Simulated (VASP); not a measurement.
# CsLuS2 (P6_3/mmc) in VASP: single point with PBEsol

Aim: the single point of CsLuS2 with PBEsol.

Everything below comes from runs of VASP 6.6.1. Logs are shortened: lines on timing, memory, paths and dates and some standing lists are left out, and cuts for length are marked.

### 1 The cell of the first run

It takes space group P6_3/mmc (No. 194, hexagonal). Conventional cell: a = 3.989 Å, b = 3.989 Å, c = 16.057 Å, α = 90.00°, β = 90.00°, γ = 120.00°. Within 4.7 Å of Cs (site symmetry -6m2) lie 6 S at 3.46 Å and 6 Cs at 3.99 Å and 6 Lu at 4.63 Å. Lu (site symmetry -3m) has 6 S at 2.71 Å within 3.6 Å. S (site symmetry 3m) has 3 Lu at 2.71 Å and 3 Cs at 3.46 Å and 3 S at 3.67 Å within 3.7 Å.

### 2 Single point, PBEsol

Contents of INCAR:

```
PREC     = Accurate       # precision mode
ENCUT    = 600            # plane-wave cutoff, eV
EDIFF    = 1E-6           # SCF threshold, eV
ISMEAR   = 0              # smearing method
SIGMA    = 0.01           # smearing width, eV
LREAL    = F              # projectors in reciprocal space
LASPH    = T              # aspherical terms in the spheres
NELM     = 120            # most SCF steps
ALGO     = Normal         # electronic algorithm
ISIF     = 2              # what is computed and relaxed
LWAVE    = F              # write WAVECAR
LCHARG   = F              # write CHGCAR
GGA      = PS             # functional
NBANDS   = 56             # bands
GGA_COMPAT= F
```

Contents of KPOINTS:

```
regular mesh
0
Gamma
  5 5 1
```

Contents of POSCAR:

```
CsLuS2
1.0
    3.9892100000      0.0000000000      0.0000000000
   -1.9946100000      3.4547600000      0.0000000000
    0.0000000000      0.0000000000     16.0565800000
Cs Lu S
2 2 4
Direct
    0.3333333333      0.6666666667      0.2500000000
    0.6666666667      0.3333333333      0.7500000000
    0.0000000000      0.0000000000      0.5000000000
    0.0000000000      0.0000000000      0.0000000000
    0.3333333333      0.6666666667      0.9108800000
    0.6666666667      0.3333333333      0.0891200000
    0.6666666667      0.3333333333      0.4108800000
    0.3333333333      0.6666666667      0.5891200000
```

Potentials or basis: VASP PAW PBE potentials, release 64 (Cs_sv, Lu, S).

The run is started by

```console
> cat potpaw_PBE.64/Cs_sv/POTCAR potpaw_PBE.64/Lu/POTCAR potpaw_PBE.64/S/POTCAR > POTCAR
> mpirun -np 1 vasp_std > vasp.out
```

OUTCAR:

```text
PREC = Accurate
   ENCUT = 600
   EDIFF = 1E-6
   ISMEAR = 0
   LREAL = F
   LASPH = T
   NELM = 120
   ISIF = 2
   GGA = PS

 ion  position               nearest neighbor table
   1  0.333  0.667  0.250-
   2  0.667  0.333  0.750-
   3  0.000  0.000  0.500-   7 2.71   8 2.71   7 2.71   8 2.71   7 2.71   8 2.71
   4  0.000  0.000  0.000-   6 2.71   5 2.71   6 2.71   5 2.71   5 2.71   6 2.71
   5  0.333  0.667  0.911-   4 2.71   4 2.71   4 2.71
   6  0.667  0.333  0.089-   4 2.71   4 2.71   4 2.71
   7  0.667  0.333  0.411-   3 2.71   3 2.71   3 2.71
   8  0.333  0.667  0.589-   3 2.71   3 2.71   3 2.71

  LATTYP: Found a hexagonal cell.
 ALAT       =     3.9892100000
 C/A-ratio  =     4.0250024441

  Lattice vectors:

 A1 = (   3.9892100000,   0.0000000000,   0.0000000000)
 A2 = (  -1.9946100000,   3.4547600000,   0.0000000000)
 A3 = (   0.0000000000,   0.0000000000,  16.0565800000)

Analysis of symmetry for initial positions (statically):
=====================================================================
 Subroutine PRICEL returns:
 Original cell was already a primitive cell.

 Routine SETGRP: Setting up the symmetry group for a
 hexagonal supercell.

 Subroutine GETGRP returns: Found 24 space group operations
 (whereof 12 operations were pure point group operations)
 out of a pool of 24 trial point group operations.

The static configuration has the point symmetry D_3d.
 The point group associated with its full space group is D_6h.

Analysis of symmetry for dynamics (positions and initial velocities):
=====================================================================
 Subroutine PRICEL returns:
 Original cell was already a primitive cell.

 Routine SETGRP: Setting up the symmetry group for a
 hexagonal supercell.

 Subroutine GETGRP returns: Found 24 space group operations
 (whereof 12 operations were pure point group operations)
 out of a pool of 24 trial point group operations.

The dynamic configuration has the point symmetry D_3d.
 The point group associated with its full space group is D_6h.

 Subroutine INISYM returns: Found 24 space group operations
 (whereof 12 operations are pure point group operations),
 and found     1 'primitive' translations

----------------------------------------------------------------------------------------

                                     Primitive cell

  volume of cell :     221.2880

  direct lattice vectors                    reciprocal lattice vectors
     3.989210000  0.000000000  0.000000000     0.250676199  0.144728217  0.000000000
    -1.994610000  3.454760000  0.000000000     0.000000000  0.289455707  0.000000000
     0.000000000  0.000000000 16.056580000     0.000000000  0.000000000  0.062279763

  length of vectors
     3.989210000  3.989214924 16.056580000     0.289456065  0.289455707  0.062279763

  position of ions in fractional coordinates (direct lattice)
     0.333333333  0.666666667  0.250000000
     0.666666667  0.333333333  0.750000000
     0.000000000  0.000000000  0.500000000
     0.000000000  0.000000000  0.000000000
     0.333333333  0.666666667  0.910880000
     0.666666667  0.333333333  0.089120000
     0.666666667  0.333333333  0.410880000
     0.333333333  0.666666667  0.589120000

  ion indices of the primitive-cell ions
   primitive index   ion index
                 1           1
                 2           2
                 3           3
                 4           4
                 5           5
                 6           6
                 7           7
                 8           8

----------------------------------------------------------------------------------------

 KPOINTS: regular mesh

Automatic generation of k-mesh.
 Grid dimensions read from file:
 generate k-points for:    5    5    1

 Generating k-lattice:

  Cartesian coordinates                     Fractional coordinates (reciprocal lattice)
     0.050135240  0.028945643  0.000000000     0.200000000  0.000000000  0.000000000
     0.000000000  0.057891141  0.000000000     0.000000000  0.200000000  0.000000000
     0.000000000  0.000000000  0.062279763     0.000000000  0.000000000  1.000000000

  Length of vectors
     0.057891213  0.057891141  0.062279763

  Shift w.r.t. Gamma in fractional coordinates (k-lattice)
     0.000000000  0.000000000  0.000000000

 Subroutine IBZKPT returns following result:
 ===========================================

 Found      5 irreducible k-points:

 Following reciprocal coordinates:
            Coordinates               Weight
  0.000000  0.000000  0.000000      1.000000
  0.200000  0.000000  0.000000      6.000000
  0.400000  0.000000  0.000000      6.000000
  0.200000  0.200000  0.000000      6.000000
  0.400000  0.200000  0.000000      6.000000
   k-points           NKPTS =      5   k-points in BZ     NKDIM =      5   number of bands    NBANDS=     56
   number of dos      NEDOS =    301   number of ions     NIONS =      8
   total plane-waves  NPLWV = 131072
   dimension x,y,z NGX =    32 NGY =   32 NGZ =  128
   dimension x,y,z NGXF=    64 NGYF=   64 NGZF=  256
   ions per type =               2   2   4
   NGX,Y,Z   is equivalent  to a cutoff of  13.34, 13.34, 13.25 a.u.
   NGXF,Y,Z  is equivalent  to a cutoff of  26.67, 26.67, 26.51 a.u.
 SYSTEM =  unknown system
   PREC   = accura    normal or accurate (medium, high low for compatibility)
   ISTART =      0    job   : 0-new  1-cont  2-samecut
   ICHARG =      2    charge: 1-file 2-atom 10-const
   ISPIN  =      1    spin polarized calculation?
   LNONCOLLINEAR =      F non collinear calculations
   LSORBIT =      F    spin-orbit coupling
   LASPH  =      T    aspherical Exc in radial PAW
   ENCUT  =  600.0 eV  44.10 Ry    6.64 a.u.   7.97  7.97 32.07*2*pi/ulx,y,z
   NELM   =    120;   NELMIN=  2; NELMDL= -5     # of ELM steps
   EDIFF  = 0.1E-05   stopping-criterion for ELM
   LREAL  =      F    real-space projection
   EDIFFG = 0.1E-04   stopping-criterion for IOM
   NSW    =      0    number of steps for IOM
   IBRION =     -1    ionic relax: 0-MD 1-quasi-New 2-CG
   NFREE  =      0    steps in history (QN), initial steepest desc. (CG)
   ISIF   =      2    stress and relaxation
   ISYM   =      2    0-nonsym 1-usesym 2-fastsym
   POTIM  = 0.5000    time-step for ionic-motion
   TEBEG  =    0.0;   TEEND  =   0.0 temperature during run
   PSTRESS=    0.0 pullay stress
   NELECT =      92.0000    total number of electrons
   NUPDOWN=      -1.0000    fix difference up-down
   EMIN   =  10.00;   EMAX   =-10.00  energy-range for DOS
   EFERMI =   0.00;   METHOD = LEGACY
   ISMEAR =     0;   SIGMA  =   0.01  broadening in eV -4-tet -1-fermi 0-gaus
   EFERMI_NEDOS =   21; number of points for ismear=-14 and -15
   IALGO  =     38    algorithm
   IMIX   =      4    mixing-type and parameters
     AMIX     =   0.40;   BMIX     =  1.00
     AMIX_MAG =   1.60;   BMIX_MAG =  1.00
  volume/ion in A,a.u.               =      27.66       186.67
  Fermi-wavevector in a.u.,A,eV,Ry     =   1.221851  2.308963 20.312400  1.492919
  Thomas-Fermi vector in A             =   2.357018
   LORBIT       =      0    0 simple, 1 ext, 2 COOP (PROOUT), +10 PAW based schemes
   GGA     = PS    functional components
   LHFCALC =     F    Hartree Fock is set to
   AEXX    =    0.0000 exact exchange contribution
   IVDW    =     0    specifies the selected vdW correction
   LEPSILON=     F    determine dielectric tensor
   LRPA    =     F    only Hartree local field effects (RPA)
 non-spin polarized calculation
 Gauss-broadening in eV      SIGMA  =   0.01
  energy-cutoff  :      600.00
  volume of cell :      221.29
 maximum number of plane-waves:      7414
 NGX is ok and might be reduce to    32
   NGX = 15   NGY = 15   NGZ = 65

 number of electron      91.9999995 magnetization

 Free energy of the ion-electron system (eV)
  ---------------------------------------------------
  ext. energy  EPLUGINS =         0.00000000
  ---------------------------------------------------
  free energy    TOTEN  =       -43.95403052 eV

  energy without entropy =      -43.95403052  energy(sigma->0) =      -43.95403052

 E-fermi :   2.2869     XC(G=0):  -9.5713

 val. band max:        2.1825277333   @ k =   0.0000   0.0000   0.0000
 cond. band min:       4.2668800002   @ k =   0.4000   0.0000   0.0000
 fundamental gap:      2.0843522669
 Fermi energy:         2.2868850667

 k-point     1 :       0.0000    0.0000    0.0000
  band No.  band energies     occupation
      1     -52.7662      2.00000
      2     -52.7662      2.00000
      3     -23.5000      2.00000
      4     -23.5000      2.00000
      5     -23.3853      2.00000
      6     -23.3853      2.00000
[... 48 lines left out ...]
     55       7.2347      0.00000
     56       7.6311      0.00000

 k-point     2 :       0.2000    0.0000    0.0000
  band No.  band energies     occupation
      1     -52.7653      2.00000
      2     -52.7653      2.00000
      3     -23.4916      2.00000
      4     -23.4915      2.00000
      5     -23.4272      2.00000
      6     -23.4272      2.00000
[... 48 lines left out ...]
     55       6.9138      0.00000
     56       7.6485      0.00000

 k-point     3 :       0.4000    0.0000    0.0000
  band No.  band energies     occupation
      1     -52.7638      2.00000
      2     -52.7638      2.00000
      3     -23.4952      2.00000
      4     -23.4952      2.00000
      5     -23.4764      2.00000
      6     -23.4763      2.00000
[... 48 lines left out ...]
     55       7.6391      0.00000
     56       8.0687      0.00000

 k-point     4 :       0.2000    0.2000    0.0000
  band No.  band energies     occupation
      1     -52.7641      2.00000
      2     -52.7641      2.00000
      3     -23.4804      2.00000
      4     -23.4804      2.00000
      5     -23.4702      2.00000
      6     -23.4702      2.00000
[... 48 lines left out ...]
     55       7.5222      0.00000
     56       7.6531      0.00000

 k-point     5 :       0.4000    0.2000    0.0000
  band No.  band energies     occupation
      1     -52.7633      2.00000
      2     -52.7633      2.00000
      3     -23.4908      2.00000
      4     -23.4908      2.00000
      5     -23.4729      2.00000
      6     -23.4729      2.00000
[... 48 lines left out ...]
     55       7.8221      0.00000
     56       8.1164      0.00000

------------------------ aborting loop because EDIFF is reached ----------------------------------------

  FORCE on cell =-STRESS in cart. coord.  units (eV):
  Direction    XX          YY          ZZ          XY          YZ          ZX
  --------------------------------------------------------------------------------------
  -------------------------------------------------------------------------------------
  Total       -1.5170959     -1.5170984     -2.4266486      0.0000022      0.0000000      0.0000000
  in kB      -10.9841333    -10.9841511    -17.5695101      0.0000159      0.0000000      0.0000000
  external PRESSURE =     -13.1792648 kB  Pullay stress =       0.0000000 kB

 VOLUME and BASIS-vectors are now :
 -----------------------------------------------------------------------------
  energy-cutoff  :      600.00
  volume of cell :      221.29
      direct lattice vectors                 reciprocal lattice vectors
     3.989210000  0.000000000  0.000000000     0.250676199  0.144728217  0.000000000
    -1.994610000  3.454760000  0.000000000     0.000000000  0.289455707  0.000000000
     0.000000000  0.000000000 16.056580000     0.000000000  0.000000000  0.062279763

 POSITION                                       TOTAL-FORCE (eV/Angst)
 -----------------------------------------------------------------------------------
     -0.00000      2.30317      4.01415         0.000000      0.000000      0.000000
      1.99460      1.15159     12.04244        -0.000000      0.000000      0.000000
      0.00000      0.00000      8.02829         0.000000      0.000000      0.000000
      0.00000      0.00000      0.00000         0.000000      0.000000      0.000000
     -0.00000      2.30317     14.62562        -0.000000     -0.000000     -0.058049
      1.99460      1.15159      1.43096         0.000000      0.000000      0.058049
      1.99460      1.15159      6.59733        -0.000000      0.000000     -0.058049
     -0.00000      2.30317      9.45925         0.000000     -0.000000      0.058049
 -----------------------------------------------------------------------------------
    total drift:                               -0.000000      0.000000     -0.000000

  FREE ENERGIE OF THE ION-ELECTRON SYSTEM (eV)
  ---------------------------------------------------
  free  energy   TOTEN  =       -43.9540305206 eV

  energy  without entropy=      -43.9540305206  energy(sigma->0) =      -43.95403052
```

It took 86 s on 1 thread of Intel Xeon (Emerald Rapids), shared host; peak memory 0.38 GiB.

Results:

| Property | Result |
| --- | --- |
| Free energy | -43.9540 eV |
| Pressure | -1.3 GPa |
| Largest force | 0.058 eV/Å |
| Band gap on the k mesh | 2.08 eV (least direct gap 2.66 eV) |

Forces on the atoms (eV/Å):
```
Cs   0.000  0.000  0.000
Cs   0.000  0.000  0.000
Lu   0.000  0.000  0.000
Lu   0.000  0.000  0.000
S    0.000  0.000 -0.058
S    0.000  0.000  0.058
S    0.000  0.000 -0.058
S    0.000  0.000  0.058
```

Caveat: the PAW data sets were made with another functional, which shifts forces and pressure a little; spin-orbit coupling is left out, which moves the levels of the heavy elements. A k mesh can miss the band edges.
